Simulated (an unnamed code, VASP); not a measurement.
# GaAs in two plane-wave programs, part 2 of 2

Wanted: the spread between two codes on one cell, functional and k mesh. The cell is taken from a series of runs on this material, whose earlier steps may have relaxed, scaled, displaced or heated it; both programs get it as it stands.

VASP 6.6.1 and the unnamed code.

So far: The structure; VASP: zone-centre phonons, PBE, pair 1; the unnamed code: zone-centre phonons, PBE, pair 1; Comparison.

**5. The unnamed code: zone-centre phonons, PBE, pair 2**

Level of this step: the unnamed code beside VASP: Kohn-Sham DFT, plane waves, PBE (unnamed code).

Second derivatives magnify differences that forces hide, and they need a tight electronic threshold. The cell compared in this pair holds 46.87 Å³, against 46.70 Å³ for the pair before.

The cell is taken from a series of runs on this material, whose earlier steps may have relaxed, scaled, displaced or heated it; both programs get it as it stands.

Contents of input.yaml:

```yaml
crystal:
  lattice:
    - [0.0, 2.8999563747, 2.786758765]
    - [2.8999563747, 0.0, 2.786758765]
    - [2.8999563747, 2.8999563747, 0.0]
  atoms:
    - { symbol: Ga, position: [0.0, 0.0, 0.0] }
    - { symbol: As, position: [0.75, 0.75, 0.75] }
kpoints:
  mp_grid: { grid: [12, 12, 12] }
hamiltonian:
  xc: pbe
  pseudopotentials: { kind: paw, paw: { folder: soft_1 } }
scf:
  occupations: { method: gaussian, width: 0.02 }
output:
  eigenvalues: true
phonons:
  method: dfpt
```

Started as:

```bash
> dft run input.yaml --threads 4 --pin off --max-ram 10240MiB --backend cpu --events-out ev --progress --plain --runs-dir out
```

Numbers of over 12 decimals in the logs are rounded to 6 here.

The program printed:

```text
[...]
Crystal: 2 atoms, lattice volume = 46.872 Å³
Basis set: ecut = 420 eV, 925 PW (Γ), exchange–correlation on 60×60×60 points (8 copies of the dense FFT grid, shifted against one another)
Bands: 18, of which v1, the nominal top of the filled ones, is band 14 counted from 1 (13 counted from 0)
Symmetry: 8 space group operations
k-points: 280 of 1728 (irreducible under 4 space group operations, time reversal used)
[...]
k-point 1: bands = [... 10 lower, -4.9450, 6.1742, 7.2594, 7.4148, 8.6063, 11.2156, 11.3754, 11.4042]
  k-point 2: bands = [... 10 lower, -4.7193, 4.7409, 6.9899, 7.1798, 8.9234, 11.6310, 11.7155, 12.0731]
  k-point 279: bands = [... 10 lower, -2.5934, 0.9583, 4.7312, 4.7312, 8.8348, 8.8851, 17.3382, 17.3382]
[...]
ASR residual: 2.000e-5 → 0.000e0 eV/Å²; symmetrization residual: 4.927e-6 eV/Å²
  ASR residual per site (eV/Å²): 9.79e-6 2.00e-5
  Γ frequencies (cm⁻¹): 0.00 0.00 0.00 254.47 255.24 255.24
[...]
[key lines of the parts left out:]
SCF converged after 10 iterations
Free energy (F): -8639.863325 eV
Fermi energy:    7.629604 eV
```

The job ended after 30 s (4 threads of Arm Neoverse V2, shared host; peak memory 0.97 GiB).

**6. VASP: zone-centre phonons, PBE, pair 2**

The same cell, functional, mesh and smearing now go to VASP, with its own data sets.

Contents of INCAR:

```
SYSTEM = GaAs
PREC = Accurate
ENCUT = 500
EDIFF = 1E-08
NELM = 120
ISMEAR = 0
SIGMA = 0.02
LREAL = .FALSE.
ALGO = Normal
GGA = PE
NBANDS = 15
LORBIT = 11
LWAVE = .FALSE.
LCHARG = .FALSE.
ISIF = 2
IBRION = 8
LASPH = .TRUE.
GGA_COMPAT = .FALSE.
KPAR = 2
```

Contents of POSCAR:

```
GaAs
1.0
    0.0000000000      2.8999563747      2.7867587650
    2.8999563747      0.0000000000      2.7867587650
    2.8999563747      2.8999563747      0.0000000000
Ga As
1 1
Direct
    0.0000000000      0.0000000000      0.0000000000
    0.7500000000      0.7500000000      0.7500000000
```

Contents of KPOINTS:

```
Automatic mesh
0
Gamma
12 12 12
0 0 0
```

The projector-augmented-wave data sets are Ga_d and As (PBE family, release 64).

Started as:

```bash
> mpirun -np 2 vasp_std
```

The program printed:

```text
[... set-up lines as in an earlier step ...]
 entering main loop
       N       E                     dE             d eps       ncg     rms          rms(c)
DAV:   1     0.815666467675E+02    0.81567E+02   -0.88198E+03  4978   0.158E+03
DAV:   2    -0.194598622199E+01   -0.83513E+02   -0.79992E+02  5534   0.311E+02
DAV:   3    -0.831743258432E+01   -0.63714E+01   -0.63496E+01  6017   0.684E+01
DAV:   4    -0.841674672871E+01   -0.99314E-01   -0.99294E-01  5874   0.958E+00
[...]
DAV:  12    -0.826586227979E+01   -0.36130E-06   -0.12266E-06  6199   0.153E-02    0.147E-03
DAV:  13    -0.826586266505E+01   -0.38526E-06   -0.52089E-07  5919   0.531E-03    0.610E-04
DAV:  14    -0.826586265968E+01    0.53733E-08   -0.93544E-09  4925   0.110E-03
   1 F= -.82658627E+01 E0= -.82658626E+01  d E =-.329110E-07
 Linear response reoptimize wavefunctions to high precision
DAV:   1    -0.826586269205E+01   -0.32373E-07   -0.36472E-09  5829   0.531E-04
DAV:   2    -0.826586269206E+01   -0.12733E-10   -0.84642E-11  3950   0.724E-05
 Linear response DOF=           4
 Linear response progress:
[...]
RMM:   9    -0.438478129977E-01    0.72472E-07   -0.12233E-09 28602   0.298E-04    0.741E-06
RMM:  10    -0.438477525503E-01    0.60447E-07    0.28036E-10 29079   0.109E-04    0.406E-06
RMM:  11    -0.438477578682E-01   -0.53179E-08    0.12260E-09 28654   0.445E-05    0.149E-06
 first order change of Fermi-energy   0.69518E-04
 force on displaced ion       2 direction 1 :  -8.710  -0.000  -0.000
 Linear response progress:
  Degree of freedom:   4/  4
       N       E                     dE             d eps       ncg     rms          rms(c)
RMM:   1    -0.441301953441E-01   -0.44130E-01    0.62179E-02 18374   0.142E+00
RMM:   2    -0.434336015432E-01    0.69659E-03   -0.38658E-03 14998   0.359E-01    0.767E-02
RMM:   3    -0.434156435512E-01    0.17958E-04   -0.30982E-04 16873   0.114E-01    0.438E-02
RMM:   4    -0.436518705081E-01   -0.23623E-03   -0.50529E-05 16852   0.528E-02    0.428E-03
[...]
RMM:   9    -0.436540341582E-01    0.80513E-07   -0.17669E-09 16822   0.295E-04    0.814E-06
RMM:  10    -0.436539625463E-01    0.71612E-07   -0.56164E-10 16868   0.106E-04    0.424E-06
RMM:  11    -0.436539693390E-01   -0.67928E-08   -0.26820E-11 16663   0.425E-05    0.133E-06
 first order change of Fermi-energy   0.75161E-03
 force on displaced ion       2 direction 3 :  -0.000  -0.000  -8.663
 Linear response finished
```

From OUTCAR (step 6):

```text
  Total        0.0458926      0.0458926      0.6706648      0.0000000      0.0000000     -0.0000000
  in kB        1.5687028      1.5687028     22.9247080      0.0000000      0.0000000     -0.0000000
  external PRESSURE =       8.6873712 kB  Pullay stress =       0.0000000 kB

 POSITION                                       TOTAL-FORCE (eV/Angst)
 -----------------------------------------------------------------------------------
      0.00000      0.00000      0.00000        -0.000000     -0.000000      0.000000
      4.34993      4.34993      4.18014         0.000000      0.000000     -0.000000
 -----------------------------------------------------------------------------------
    total drift:                                0.000000      0.000000     -0.000000

[... 1 part as in an earlier step ...]

[... 1 further part left out ...]
```

**7. Differences**

What differs besides the data sets and the points named for the pairs above, as far as they apply: the data sets hold 28 valence electrons in the unnamed code (on its PAW soft_1 files) and 18 in VASP. Total energies have different zeros and are not compared.

The two programs side by side:

| quantity | unnamed code | VASP | difference |
| --- | --- | --- | --- |
| optical mode 1 (cm⁻¹) | 254.5 | 255.1 | -0.25 % |
| optical mode 2 to 3 (cm⁻¹) | 255.2 | 255.9 | -0.27 % |

Modes are paired by rising frequency, not by their patterns, so a pair may set unlike modes beside each other; they are those without the splitting of longitudinal modes.

**8. What came out**

| Item | Value |
| --- | --- |
| r.m.s. difference of the optical zone-centre modes, each program's sorted by frequency (zone-centre phonons, PBE, pair 1) | 0.69 cm⁻¹ |
| r.m.s. difference of the optical zone-centre modes, each program's sorted by frequency (zone-centre phonons, PBE, pair 2) | 0.68 cm⁻¹ |

The r.m.s. difference of the optical zone-centre modes, each program's sorted by frequency is 0.69 cm⁻¹ (zone-centre phonons, PBE, pair 1). The data sets hold unlike numbers of valence electrons (28 in the unnamed code and 18 in VASP), so part of the differences may come from the potentials. Such differences can come from data sets, numerical settings and the points named under the comparisons, not from the functional's error against experiment.

[Lines on the potential files, build, host, timing and source positions are cut from VASP's logs without a mark.]

[Logs are printed without paths, hosts, clocks, repeated set-up lines and the standing remarks that a program may print on its own settings, such as how far it seeks lower states.]

[Hosts, paths, dates, database ids (printed as entryN), source tags and the programs' standing remarks are cut or masked in the printed files.]

[VASP runs that did not converge can be left out without a line of their own.]
